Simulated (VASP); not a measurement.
# SrB2Rh2 (Fddd) in VASP: single point with PBEsol

Aim: the single point of SrB2Rh2 with PBEsol.

All numbers are computed with VASP 6.6.1; they aren't measurements. Logs are shortened: lines on timing, memory, paths and dates and some standing lists are left out, and cuts for length are marked.

## Step 1: The cell of the first run

It takes space group Fddd (No. 70, orthorhombic). The conventional cell has a = 6.010 Å, b = 9.317 Å, c = 10.571 Å, α = 90.00°, β = 90.00°, γ = 90.00°. Sr (site symmetry 222) has 10 B at 3.05 to 3.41 Å and 10 Rh at 3.05 to 3.91 Å and 4 Sr at 3.83 Å within 4.0 Å. B (site symmetry 2) has 4 Rh at 2.09 to 2.12 Å within 2.8 Å. Rh (site symmetry 2) has 4 B at 2.09 to 2.12 Å and 3 Rh at 2.76 to 2.77 Å within 2.8 Å.

## Step 2: Single point, PBEsol

INCAR reads:

```
SYSTEM = SrB2Rh2
PREC     = Accurate       ! precision mode
ENCUT    = 520            ! plane-wave cutoff, eV
EDIFF    = 1E-6           ! SCF threshold, eV
ISMEAR   = -1             ! smearing method
SIGMA    = 0.05           ! smearing width, eV
LREAL    = .False.        ! projectors in reciprocal space
LASPH    = .True.         ! aspherical terms in the spheres
NELM     = 100            ! most SCF steps
ALGO     = Normal         ! electronic algorithm
ISIF     = 2              ! what is computed and relaxed
LWAVE    = .False.        ! write WAVECAR
LCHARG   = .True.         ! write CHGCAR
GGA      = PS             ! functional
LELF     = .True.         ! ELF
LVHAR    = .True.       
NBANDS   = 57             ! bands
```

KPOINTS reads:

```
regular mesh
0
Gamma
  5 5 5
  0 0 0
```

POSCAR reads:

```
SrB2Rh2
1.0
    0.0000000000      4.6584675055      5.2853191911
    3.0049933623      0.0000000000      5.2853191911
    3.0049933623      4.6584675055      0.0000000000
Sr B Rh
2 4 4
Direct
    0.7500000000      0.7500000000      0.7500000000
    0.5000000000      0.5000000000      0.5000000000
    0.0769426068      0.4230573932      0.0769426068
    0.4230573932      0.0769426068      0.4230573932
    0.1730573932      0.8269426068      0.1730573932
    0.8269426068      0.1730573932      0.8269426068
    0.1196206570      0.1196206570      0.3803793430
    0.3803793430      0.3803793430      0.1196206570
    0.1303793430      0.1303793430      0.8696206570
    0.8696206570      0.8696206570      0.1303793430
```

Potentials or basis: VASP PAW PBE potentials, release 64 (Sr_sv, B, Rh_pv).

Command:

```sh
$ cat potpaw_PBE.64/Sr_sv/POTCAR potpaw_PBE.64/B/POTCAR potpaw_PBE.64/Rh_pv/POTCAR > POTCAR
$ mpirun -np 1 vasp_std > vasp.out
```

OUTCAR:

```text
SYSTEM = SrB2Rh2
   PREC = Accurate
   ENCUT = 520
   EDIFF = 1E-6
   ISMEAR = -1
   LREAL = .False.
   LASPH = .True.
   NELM = 100
   ISIF = 2
   GGA = PS

 ion  position               nearest neighbor table
   1  0.750  0.750  0.750-   3 3.05   4 3.05  10 3.05  10 3.05   9 3.05   9 3.05   5 3.12   6 3.12
                             5 3.12   6 3.12   8 3.31   7 3.31   8 3.31   7 3.31   3 3.41   3 3.41
   2  0.500  0.500  0.500-   5 3.05   6 3.05   8 3.05   7 3.05   7 3.05   8 3.05   4 3.12   3 3.12
                             4 3.12   3 3.12   9 3.31   9 3.31  10 3.31  10 3.31   6 3.41   5 3.41
   3  0.077  0.423  0.077-   9 2.09  10 2.09   7 2.12   8 2.12   1 3.05   2 3.12   2 3.12   1 3.41
                             1 3.41
   4  0.423  0.077  0.423-  10 2.09   9 2.09   7 2.12   8 2.12   1 3.05   2 3.12   2 3.12   1 3.41
                             1 3.41
   5  0.173  0.827  0.173-   7 2.09   8 2.09   9 2.12  10 2.12   2 3.05   1 3.12   1 3.12   2 3.41
                             2 3.41
   6  0.827  0.173  0.827-   8 2.09   7 2.09   9 2.12  10 2.12   2 3.05   1 3.12   1 3.12   2 3.41
                             2 3.41
   7  0.120  0.120  0.380-   5 2.09   6 2.09   3 2.12   4 2.12   8 2.76   9 2.77   9 2.77   2 3.05
                             2 3.05   1 3.31   1 3.31   1 3.91
   8  0.380  0.380  0.120-   6 2.09   5 2.09   3 2.12   4 2.12   7 2.76  10 2.77  10 2.77   2 3.05
                             2 3.05   1 3.31   1 3.31   1 3.91
   9  0.130  0.130  0.870-   3 2.09   4 2.09   5 2.12   6 2.12  10 2.76   7 2.77   7 2.77   1 3.05
                             1 3.05   2 3.31   2 3.31   2 3.91
  10  0.870  0.870  0.130-   4 2.09   3 2.09   5 2.12   6 2.12   9 2.76   8 2.77   8 2.77   1 3.05
                             1 3.05   2 3.31   2 3.31   2 3.91

  LATTYP: Found a face centered orthorhombic cell.
 ALAT       =     6.0099867246
 B/A-ratio  =     1.5502421949
 C/A-ratio  =     1.7588455460

  Lattice vectors:

 A1 = (   0.0000000000,   4.6584675055,   5.2853191911)
 A2 = (   3.0049933623,   0.0000000000,   5.2853191911)
 A3 = (   3.0049933623,   4.6584675055,   0.0000000000)

Analysis of symmetry for initial positions (statically):
=====================================================================
 Subroutine PRICEL returns:
 Original cell was already a primitive cell.

 Routine SETGRP: Setting up the symmetry group for a
 face centered orthorhombic supercell.

 Subroutine GETGRP returns: Found  8 space group operations
 (whereof  4 operations were pure point group operations)
 out of a pool of  8 trial point group operations.

The static configuration has the point symmetry D_2 .
 The point group associated with its full space group is D_2h.

Analysis of symmetry for dynamics (positions and initial velocities):
=====================================================================
 Subroutine PRICEL returns:
 Original cell was already a primitive cell.

 Routine SETGRP: Setting up the symmetry group for a
 face centered orthorhombic supercell.

 Subroutine GETGRP returns: Found  8 space group operations
 (whereof  4 operations were pure point group operations)
 out of a pool of  8 trial point group operations.

The dynamic configuration has the point symmetry D_2 .
 The point group associated with its full space group is D_2h.

 Subroutine INISYM returns: Found  8 space group operations
 (whereof  4 operations are pure point group operations),
 and found     1 'primitive' translations

----------------------------------------------------------------------------------------

                                     Primitive cell

  volume of cell :     147.9748

  direct lattice vectors                    reciprocal lattice vectors
     0.000000000  4.658467505  5.285319191    -0.166389719  0.107331435  0.094601666
     3.004993362  0.000000000  5.285319191     0.166389719 -0.107331435  0.094601666
     3.004993362  4.658467505  0.000000000     0.166389719  0.107331435 -0.094601666

  length of vectors
     7.045276322  6.079850661  5.543582290     0.219442590  0.219442590  0.219442590

  position of ions in fractional coordinates (direct lattice)
     0.750000000  0.750000000  0.750000000
     0.500000000  0.500000000  0.500000000
     0.076942607  0.423057393  0.076942607
     0.423057393  0.076942607  0.423057393
     0.173057393  0.826942607  0.173057393
     0.826942607  0.173057393  0.826942607
     0.119620657  0.119620657  0.380379343
     0.380379343  0.380379343  0.119620657
     0.130379343  0.130379343  0.869620657
     0.869620657  0.869620657  0.130379343

  ion indices of the primitive-cell ions
   primitive index   ion index
                 1           1
                 2           2
                 3           3
                 4           4
                 5           5
                 6           6
                 7           7
                 8           8
                 9           9
                10          10

----------------------------------------------------------------------------------------

 KPOINTS: regular mesh

Automatic generation of k-mesh.
 Grid dimensions read from file:
 generate k-points for:    5    5    5

 Generating k-lattice:

  Cartesian coordinates                     Fractional coordinates (reciprocal lattice)
    -0.033277944  0.021466287  0.018920333     0.200000000 -0.000000000 -0.000000000
     0.033277944 -0.021466287  0.018920333     0.000000000  0.200000000  0.000000000
     0.033277944  0.021466287 -0.018920333     0.000000000  0.000000000  0.200000000

  Length of vectors
     0.043888518  0.043888518  0.043888518

  Shift w.r.t. Gamma in fractional coordinates (k-lattice)
     0.000000000  0.000000000  0.000000000

 Subroutine IBZKPT returns following result:
 ===========================================

 Found     27 irreducible k-points:

 Following reciprocal coordinates:
            Coordinates               Weight
  0.000000  0.000000  0.000000      1.000000
  0.200000 -0.000000  0.000000      8.000000
  0.400000  0.000000  0.000000      8.000000
  0.200000  0.200000  0.000000      2.000000
  0.400000  0.200000  0.000000      8.000000
 -0.400000  0.200000  0.000000      8.000000
[... 16 lines left out ...]
 -0.400000 -0.000000  0.400000      4.000000
 -0.400000  0.200000  0.400000      4.000000
 [... further k-points ...]
   k-points           NKPTS =     27   k-points in BZ     NKDIM =     27   number of bands    NBANDS=     57
   number of dos      NEDOS =    301   number of ions     NIONS =     10
   total plane-waves  NPLWV = 108864
   dimension x,y,z NGX =    54 NGY =   48 NGZ =   42
   dimension x,y,z NGXF=   108 NGYF=   96 NGZF=   84
   ions per type =               2   4   4
   NGX,Y,Z   is equivalent  to a cutoff of  12.74, 13.13, 12.60 a.u.
   NGXF,Y,Z  is equivalent  to a cutoff of  25.48, 26.25, 25.19 a.u.
 SYSTEM =  SrB2Rh2
   PREC   = accura    normal or accurate (medium, high low for compatibility)
   ISTART =      0    job   : 0-new  1-cont  2-samecut
   ICHARG =      2    charge: 1-file 2-atom 10-const
   ISPIN  =      1    spin polarized calculation?
   LNONCOLLINEAR =      F non collinear calculations
   LSORBIT =      F    spin-orbit coupling
   LASPH  =      T    aspherical Exc in radial PAW
   ENCUT  =  520.0 eV  38.22 Ry    6.18 a.u.  13.10 11.30 10.31*2*pi/ulx,y,z
   NELM   =    100;   NELMIN=  2; NELMDL= -5     # of ELM steps
   EDIFF  = 0.1E-05   stopping-criterion for ELM
   LREAL  =      F    real-space projection
   EDIFFG = 0.1E-04   stopping-criterion for IOM
   NSW    =      0    number of steps for IOM
   IBRION =     -1    ionic relax: 0-MD 1-quasi-New 2-CG
   NFREE  =      0    steps in history (QN), initial steepest desc. (CG)
   ISIF   =      2    stress and relaxation
   ISYM   =      2    0-nonsym 1-usesym 2-fastsym
   POTIM  = 0.5000    time-step for ionic-motion
   TEBEG  =    0.0;   TEEND  =   0.0 temperature during run
   PSTRESS=    0.0 pullay stress
   NELECT =      92.0000    total number of electrons
   NUPDOWN=      -1.0000    fix difference up-down
   EMIN   =  10.00;   EMAX   =-10.00  energy-range for DOS
   EFERMI =   0.00;   METHOD = LEGACY
   ISMEAR =    -1;   SIGMA  =   0.05  broadening in eV -4-tet -1-fermi 0-gaus
   EFERMI_NEDOS =   21; number of points for ismear=-14 and -15
   IALGO  =     38    algorithm
   IMIX   =      4    mixing-type and parameters
     AMIX     =   0.40;   BMIX     =  1.00
     AMIX_MAG =   1.60;   BMIX_MAG =  1.00
  volume/ion in A,a.u.               =      14.80        99.86
  Fermi-wavevector in a.u.,A,eV,Ry     =   1.397252  2.640424 26.562845  1.952314
  Thomas-Fermi vector in A             =   2.520527
   LORBIT       =      0    0 simple, 1 ext, 2 COOP (PROOUT), +10 PAW based schemes
   GGA     = PS    functional components
   LHFCALC =     F    Hartree Fock is set to
   AEXX    =    0.0000 exact exchange contribution
   IVDW    =     0    specifies the selected vdW correction
   LEPSILON=     F    determine dielectric tensor
   LRPA    =     F    only Hartree local field effects (RPA)
 non-spin polarized calculation
  energy-cutoff  :      520.00
  volume of cell :      147.97
 maximum number of plane-waves:      4002
 NGX is ok and might be reduce to    54
   NGX = 27   NGY = 23   NGZ = 21

 number of electron      92.0000007 magnetization

 Free energy of the ion-electron system (eV)
  ---------------------------------------------------
  ext. energy  EPLUGINS =         0.00000000
  ---------------------------------------------------
  free energy    TOTEN  =       -70.03662507 eV

  energy without entropy =      -70.02684438  energy(sigma->0) =      -70.03173473

 E-fermi :   6.8879     XC(G=0): -11.6542

 val. band max:        6.8454130685   @ k =   0.4000  -0.2000   0.2000
 cond. band min:       6.9175929963   @ k =   0.4000   0.2000   0.2000
 fundamental gap:      0.0721799278
 Fermi energy:         6.8878530962

 k-point     1 :       0.0000    0.0000    0.0000
  band No.  band energies     occupation
      1     -40.2596      2.00000
      2     -40.2500      2.00000
      3     -40.0638      2.00000
      4     -40.0241      2.00000
      5     -39.9508      2.00000
      6     -39.9453      2.00000
[... 1429 lines left out ...]
     56      11.5150      0.00000
     57      12.0344      0.00000

 [... further k-points ...]

------------------------ aborting loop because EDIFF is reached ----------------------------------------

  FORCE on cell =-STRESS in cart. coord.  units (eV):
  Direction    XX          YY          ZZ          XY          YZ          ZX
  --------------------------------------------------------------------------------------
  -------------------------------------------------------------------------------------
  Total        0.2316018      0.2461550      0.1347542      0.0000000      0.0000000      0.0000000
  in kB        2.5076375      2.6652106      1.4590334      0.0000000      0.0000000      0.0000000
  external PRESSURE =       2.2106272 kB  Pullay stress =       0.0000000 kB

 VOLUME and BASIS-vectors are now :
 -----------------------------------------------------------------------------
  energy-cutoff  :      520.00
  volume of cell :      147.97
      direct lattice vectors                 reciprocal lattice vectors
     0.000000000  4.658467505  5.285319191    -0.166389719  0.107331435  0.094601666
     3.004993362  0.000000000  5.285319191     0.166389719 -0.107331435  0.094601666
     3.004993362  4.658467505  0.000000000     0.166389719  0.107331435 -0.094601666

 POSITION                                       TOTAL-FORCE (eV/Angst)
 -----------------------------------------------------------------------------------
      4.50749      6.98770      7.92798         0.000000     -0.000000      0.000000
      3.00499      4.65847      5.28532        -0.000000      0.000000      0.000000
      1.50250      0.71687      2.64266         0.000000     -0.006761      0.000000
      1.50250      3.94160      2.64266         0.000000      0.006761      0.000000
      3.00499      1.61236      5.28532        -0.000000      0.006761     -0.000000
      3.00499      7.70457      5.28532        -0.000000     -0.006761     -0.000000
      1.50250      2.32923      1.26447         0.000000     -0.000000      0.001413
      1.50250      2.32923      4.02085         0.000000     -0.000000     -0.001413
      3.00499      4.65847      1.37819         0.000000      0.000000     -0.001413
      3.00499      4.65847      9.19245         0.000000      0.000000      0.001413
 -----------------------------------------------------------------------------------
    total drift:                                0.000000      0.000000      0.000000

  FREE ENERGIE OF THE ION-ELECTRON SYSTEM (eV)
  ---------------------------------------------------
  free  energy   TOTEN  =       -70.0366250735 eV

  energy  without entropy=      -70.0268443848  energy(sigma->0) =      -70.03173473
```

It took 6.5 min on 1 thread of Intel Xeon Platinum 8375C at 2.90GHz (Ice Lake), shared host; peak memory 0.41 GiB.

What came out:

* Free energy: -70.0366 eV
* Pressure: 0.2 GPa
* Largest force: 0.007 eV/Å
* Band gap on the k mesh: zero (bands 46 and 47 overlap by 0.48 eV)

Forces in eV/Å, atoms in the order of the input:
```
Sr   0.000  0.000  0.000
Sr   0.000  0.000  0.000
B    0.000 -0.007  0.000
B    0.000  0.007  0.000
B    0.000  0.007  0.000
B    0.000 -0.007  0.000
Rh   0.000  0.000  0.001
Rh   0.000  0.000 -0.001
Rh   0.000  0.000 -0.001
Rh   0.000  0.000  0.001
```

Stress tensor (GPa, compression positive):
```
0.25 0.00 0.00
0.00 0.27 0.00
0.00 0.00 0.15
```

Caveat: the PAW data sets were made with another functional, which shifts forces and pressure a little.
